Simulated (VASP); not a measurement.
# YB6 (Pm-3m) in VASP: phonons with r2SCAN

Aim: the phonons of YB6 with r2SCAN.

All numbers are computed with VASP 6.6.1; they aren't measurements. Logs are shortened: lines on timing, memory, paths and dates and some standing lists are left out, and cuts for length are marked.

## Step 1: The cell of the first run

Symmetry: Pm-3m, No. 221, cubic system. The conventional cell has a = 4.089 Å, b = 4.089 Å, c = 4.089 Å, α = 90.00°, β = 90.00°, γ = 90.00°. Y (site symmetry m-3m) has 24 B at 3.00 Å and 6 Y at 4.09 Å within 4.1 Å. B (site symmetry 4mm) has 5 B at 1.63 to 1.74 Å within 2.2 Å.

## Step 2: Phonons, r2SCAN

File INCAR:

```
  PREC = Accurate
  ENCUT = 520
  EDIFF = 1E-8
  ISMEAR = 1
  SIGMA = 0.2
  LREAL = F
  LASPH = T
  NELM = 80
  ALGO = Normal
  ISIF = 2
  LWAVE = F
  LCHARG = F
  METAGGA = R2SCAN
  LMIXTAU = T
  IBRION = 6
  NFREE = 2
  POTIM = 0.015
  NSW = 1
  KPAR = 4
```

File KPOINTS:

```
regular mesh
0
Gamma
  12 12 12
```

File POSCAR:

```
YB6
1.0
    4.0892240180      0.0000000000      0.0000000000
    0.0000000000      4.0892240180      0.0000000000
    0.0000000000      0.0000000000      4.0892240180
Y B
1 6
Direct
    0.0000000000      0.0000000000      0.0000000000
    0.1989322433      0.5000000000      0.5000000000
    0.5000000000      0.1989322433      0.5000000000
    0.8010677567      0.5000000000      0.5000000000
    0.5000000000      0.8010677567      0.5000000000
    0.5000000000      0.5000000000      0.1989322433
    0.5000000000      0.5000000000      0.8010677567
```

Potentials or basis: VASP PAW PBE potentials, release 64 (Y_sv, B).

Launch:

```
$ cat potpaw_PBE.64/Y_sv/POTCAR potpaw_PBE.64/B/POTCAR > POTCAR
$ mpirun -np 4 vasp_std > vasp.out
```

OUTCAR:

```text
PREC = Accurate
   ENCUT = 520
   EDIFF = 1E-8
   ISMEAR = 1
   LREAL = F
   LASPH = T
   NELM = 80
   ISIF = 2
   METAGGA = R2SCAN
   IBRION = 6
   NFREE = 2
   POTIM = 0.015
   NSW = 1

 ion  position               nearest neighbor table
   1  0.000  0.000  0.000-   6 3.00   7 3.00   6 3.00   7 3.00   6 3.00   7 3.00   6 3.00   7 3.00
                             4 3.00   5 3.00   2 3.00   4 3.00   4 3.00   5 3.00   2 3.00   4 3.00
   2  0.199  0.500  0.500-   4 1.63   3 1.74   5 1.74   6 1.74   7 1.74   1 3.00   1 3.00   1 3.00
                             1 3.00
   3  0.500  0.199  0.500-   5 1.63   4 1.74   2 1.74   6 1.74   7 1.74   1 3.00   1 3.00   1 3.00
                             1 3.00
   4  0.801  0.500  0.500-   2 1.63   3 1.74   5 1.74   6 1.74   7 1.74   1 3.00   1 3.00   1 3.00
                             1 3.00
   5  0.500  0.801  0.500-   3 1.63   2 1.74   4 1.74   6 1.74   7 1.74   1 3.00   1 3.00   1 3.00
                             1 3.00
   6  0.500  0.500  0.199-   7 1.63   3 1.74   4 1.74   5 1.74   2 1.74   1 3.00   1 3.00   1 3.00
                             1 3.00
   7  0.500  0.500  0.801-   6 1.63   3 1.74   4 1.74   5 1.74   2 1.74   1 3.00   1 3.00   1 3.00
                             1 3.00

  LATTYP: Found a simple cubic cell.
 ALAT       =     4.0892240180

  Lattice vectors:

 A1 = (   4.0892240180,   0.0000000000,   0.0000000000)
 A2 = (   0.0000000000,   4.0892240180,   0.0000000000)
 A3 = (   0.0000000000,   0.0000000000,   4.0892240180)

Analysis of symmetry for initial positions (statically):
=====================================================================
 Subroutine PRICEL returns:
 Original cell was already a primitive cell.

 Routine SETGRP: Setting up the symmetry group for a
 simple cubic supercell.

 Subroutine GETGRP returns: Found 48 space group operations
 (whereof 48 operations were pure point group operations)
 out of a pool of 48 trial point group operations.

The static configuration has the point symmetry O_h .

Analysis of symmetry for dynamics (positions and initial velocities):
=====================================================================
 Subroutine PRICEL returns:
 Original cell was already a primitive cell.

 Routine SETGRP: Setting up the symmetry group for a
 simple cubic supercell.

 Subroutine GETGRP returns: Found 48 space group operations
 (whereof 48 operations were pure point group operations)
 out of a pool of 48 trial point group operations.

The dynamic configuration has the point symmetry O_h .

 Subroutine INISYM returns: Found 48 space group operations
 (whereof 48 operations are pure point group operations),
 and found     1 'primitive' translations

----------------------------------------------------------------------------------------

                                     Primitive cell

  volume of cell :      68.3790

  direct lattice vectors                    reciprocal lattice vectors
     4.089224018  0.000000000  0.000000000     0.244545174  0.000000000  0.000000000
     0.000000000  4.089224018  0.000000000     0.000000000  0.244545174  0.000000000
     0.000000000  0.000000000  4.089224018     0.000000000  0.000000000  0.244545174

  length of vectors
     4.089224018  4.089224018  4.089224018     0.244545174  0.244545174  0.244545174

  position of ions in fractional coordinates (direct lattice)
     0.000000000  0.000000000  0.000000000
     0.198932243  0.500000000  0.500000000
     0.500000000  0.198932243  0.500000000
     0.801067757  0.500000000  0.500000000
     0.500000000  0.801067757  0.500000000
     0.500000000  0.500000000  0.198932243
     0.500000000  0.500000000  0.801067757

  ion indices of the primitive-cell ions
   primitive index   ion index
                 1           1
                 2           2
                 3           3
                 4           4
                 5           5
                 6           6
                 7           7

----------------------------------------------------------------------------------------

 KPOINTS: regular mesh

Automatic generation of k-mesh.
 Grid dimensions read from file:
 generate k-points for:   12   12   12

 Generating k-lattice:

  Cartesian coordinates                     Fractional coordinates (reciprocal lattice)
     0.020378765  0.000000000  0.000000000     0.083333333  0.000000000  0.000000000
     0.000000000  0.020378765  0.000000000     0.000000000  0.083333333  0.000000000
     0.000000000  0.000000000  0.020378765     0.000000000  0.000000000  0.083333333
[... 46 lines left out ...]
   NGXF,Y,Z  is equivalent  to a cutoff of  24.39, 24.39, 24.39 a.u.
 SYSTEM =  unknown system
   PREC   = accura    normal or accurate (medium, high low for compatibility)
   ISTART =      0    job   : 0-new  1-cont  2-samecut
   ICHARG =      2    charge: 1-file 2-atom 10-const
   ISPIN  =      1    spin polarized calculation?
   LNONCOLLINEAR =      F non collinear calculations
   LSORBIT =      F    spin-orbit coupling
   LASPH  =      T    aspherical Exc in radial PAW
   ENCUT  =  520.0 eV  38.22 Ry    6.18 a.u.   7.60  7.60  7.60*2*pi/ulx,y,z
   NELM   =     80;   NELMIN=  2; NELMDL= -5     # of ELM steps
   EDIFF  = 0.1E-07   stopping-criterion for ELM
   LREAL  =      F    real-space projection
   EDIFFG = 0.1E-06   stopping-criterion for IOM
   NSW    =    121    number of steps for IOM
   IBRION =      6    ionic relax: 0-MD 1-quasi-New 2-CG
   NFREE  =      2    steps in history (QN), initial steepest desc. (CG)
   ISIF   =      2    stress and relaxation
   ISYM   =      2    0-nonsym 1-usesym 2-fastsym
   POTIM  = 0.0150    time-step for ionic-motion
   TEBEG  =    0.0;   TEEND  =   0.0 temperature during run
   PSTRESS=    0.0 pullay stress
   NELECT =      29.0000    total number of electrons
   NUPDOWN=      -1.0000    fix difference up-down
   EMIN   =  10.00;   EMAX   =-10.00  energy-range for DOS
   EFERMI =   0.00;   METHOD = LEGACY
   ISMEAR =     1;   SIGMA  =   0.20  broadening in eV -4-tet -1-fermi 0-gaus
   EFERMI_NEDOS =   21; number of points for ismear=-14 and -15
   IALGO  =     38    algorithm
   IMIX   =      4    mixing-type and parameters
     AMIX     =   0.40;   BMIX     =  1.00
     AMIX_MAG =   1.60;   BMIX_MAG =  1.00
  volume/ion in A,a.u.               =       9.77        65.92
  Fermi-wavevector in a.u.,A,eV,Ry     =   1.229985  2.324335 20.583763  1.512864
  Thomas-Fermi vector in A             =   2.364851
   LORBIT       =      0    0 simple, 1 ext, 2 COOP (PROOUT), +10 PAW based schemes
   METAGGA = R2SCAN    functional components
   LHFCALC =     F    Hartree Fock is set to
   AEXX    =    0.0000 exact exchange contribution
   IVDW    =     0    specifies the selected vdW correction
   LEPSILON=     F    determine dielectric tensor
   LRPA    =     F    only Hartree local field effects (RPA)
 finite differences with symmetry
 non-spin polarized calculation
 Methfessel and Paxton  Order N= 1 SIGMA  =   0.20
  energy-cutoff  :      520.00
  volume of cell :       68.38
 maximum number of plane-waves:      1860
   NGX = 15   NGY = 15   NGZ = 15

--------------------------------------- Ionic step        1  -------------------------------------------

 number of electron      28.9999997 magnetization

 Free energy of the ion-electron system (eV)
  ---------------------------------------------------
  ext. energy  EPLUGINS =         0.00000000
  ---------------------------------------------------
  free energy    TOTEN  =       -67.60368257 eV

  energy without entropy =      -67.60284530  energy(sigma->0) =      -67.60340348

------------------------ aborting loop because EDIFF is reached ----------------------------------------

  FORCE on cell =-STRESS in cart. coord.  units (eV):
  Direction    XX          YY          ZZ          XY          YZ          ZX
  --------------------------------------------------------------------------------------
  -------------------------------------------------------------------------------------
  Total        0.0538492      0.0538492      0.0538492     -0.0000000      0.0000000     -0.0000000
  in kB        1.2617318      1.2617318      1.2617318     -0.0000000      0.0000000     -0.0000000
  external PRESSURE =       1.2617318 kB  Pullay stress =       0.0000000 kB
[... 233 lines left out ...]
--------------------------------------- Ionic step        7  -------------------------------------------

 number of electron      28.9999997 magnetization

 Free energy of the ion-electron system (eV)
  ---------------------------------------------------
  ext. energy  EPLUGINS =         0.00000000
  ---------------------------------------------------
  free energy    TOTEN  =       -67.60211491 eV

  energy without entropy =      -67.60127265  energy(sigma->0) =      -67.60183416

 E-fermi :   6.8367     XC(G=0): -11.8554

 val. band max:        6.8041771912   @ k =  -0.1667   0.1667   0.0000
 cond. band min:       6.8442851125   @ k =  -0.2500   0.2500   0.0000
 fundamental gap:      0.0401079212
 Fermi energy:         6.8367354085

 k-point     1 :       0.0000    0.0000    0.0000
  band No.  band energies     occupation
      1     -39.1839      2.00000
      2     -18.4487      2.00000
      3     -18.4480      2.00000
      4     -18.4473      2.00000
      5     -10.4377      2.00000
      6      -2.3746      2.00000
[... 481 lines left out ...]
      5      -9.7860      2.00000
      6      -4.5714      2.00000
[... 10 lines left out ...]
     17       9.1901     -0.00000
     18       9.8555     -0.00000

 [... further k-points ...]

------------------------ aborting loop because EDIFF is reached ----------------------------------------

  FORCE on cell =-STRESS in cart. coord.  units (eV):
  Direction    XX          YY          ZZ          XY          YZ          ZX
  --------------------------------------------------------------------------------------
  -------------------------------------------------------------------------------------
  Total        0.0569624      0.0560812      0.0536425     -0.1767223      0.0000000      0.0000000
  in kB        1.3346775      1.3140285      1.2568889     -4.1407519      0.0000000      0.0000000
  external PRESSURE =       1.3018650 kB  Pullay stress =       0.0000000 kB
[... 22 lines left out ...]
  FREE ENERGIE OF THE ION-ELECTRON SYSTEM (eV)
  ---------------------------------------------------
  free  energy   TOTEN  =       -67.6021149099 eV

  energy  without entropy=      -67.6012726456  energy(sigma->0) =      -67.60183416

 INTERNAL STRAIN TENSORS FROM DISPLACED ATOMS
 ============================================

 INTERNAL STRAIN TENSOR FOR ION    1 for displacements in x,y,z  (eV/Angst):
          X           Y           Z          XY          YZ          ZX
  --------------------------------------------------------------------------------
  x     0.00000     0.00000     0.00000     0.00000     0.00000     0.00000
  y     0.00000     0.00000     0.00000     0.00000     0.00000     0.00000
  z     0.00000     0.00000     0.00000     0.00000     0.00000     0.00000

 INTERNAL STRAIN TENSOR FOR ION    7 for displacements in x,y,z  (eV/Angst):
          X           Y           Z          XY          YZ          ZX
  --------------------------------------------------------------------------------
  x    -0.00000     0.00000    -0.00000     0.00000     0.00000   -11.78232
  y     0.00000    -0.00000    -0.00000     0.00000   -11.78216     0.00000
  z    -4.17459    -4.17459    -3.38914    -0.00000    -0.00000     0.00000

 Eigenvectors and eigenvalues of the dynamical matrix
 ----------------------------------------------------

   1 f  =   40.608159 THz   255.148591 2PiTHz 1354.542396 cm-1   167.941777 meV
             X         Y         Z           dx          dy          dz
      0.000000  0.000000  0.000000    -0.000000    0.000000   -0.000000
      0.813479  2.044612  2.044612    -0.408248    0.000000   -0.000000
      2.044612  0.813479  2.044612    -0.000000   -0.408248   -0.000000
      3.275746  2.044612  2.044612     0.408248   -0.000000   -0.000000
      2.044612  3.275746  2.044612    -0.000000    0.408248   -0.000000
      2.044612  2.044612  0.813479    -0.000000    0.000000   -0.408248
      2.044612  2.044612  3.275746     0.000000   -0.000000    0.408248
[... 191 lines left out ...]
  21 f/i=    0.004501 THz     0.028283 2PiTHz    0.150152 cm-1     0.018616 meV
             X         Y         Z           dx          dy          dz
      0.000000  0.000000  0.000000     0.226000    0.613085   -0.390280
      0.813479  2.044612  2.044612     0.078642    0.213294   -0.135780
      2.044612  0.813479  2.044612     0.078626    0.213338   -0.135780
      3.275746  2.044612  2.044612     0.078642    0.213294   -0.135780
      2.044612  3.275746  2.044612     0.078626    0.213338   -0.135780
      2.044612  2.044612  0.813479     0.078626    0.213294   -0.135807
      2.044612  2.044612  3.275746     0.078626    0.213294   -0.135807

 ELASTIC MODULI CONTR FROM IONIC RELAXATION (kBar)
 Direction    XX          YY          ZZ          XY          YZ          ZX
 --------------------------------------------------------------------------------
 XX         -29.8449    -29.3373    -29.3373      0.0000     -0.0000     -0.0000
 YY         -29.3373    -29.8449    -29.3373      0.0000     -0.0000     -0.0000
 ZZ         -29.3373    -29.3373    -29.8449      0.0000     -0.0000     -0.0000
 XY           0.0000     -0.0000      0.0000   -629.8307     -0.0000      0.0000
 YZ          -0.0000     -0.0000     -0.0000     -0.0000   -629.8307      0.0000
 ZX          -0.0000     -0.0000     -0.0000     -0.0000      0.0000   -629.8307
 --------------------------------------------------------------------------------
```

Wall time 11 min (4 MPI ranks of Intel Xeon 6975P-C (Granite Rapids), shared host); peak memory 0.99 GiB.

Results:

- Highest phonon frequency at Γ: 1355 cm⁻¹

Phonon frequencies in cm⁻¹ (negative: imaginary):
```
              q point                                                                       frequencies
(0.000, 0.000, 0.000)  0 0 0 118 118 118 519 519 519 576 576 576 721 721 721 893 893 893 1197 1197 1355
```

Caveat: the PAW data sets were made with another functional, which shifts forces and pressure a little.
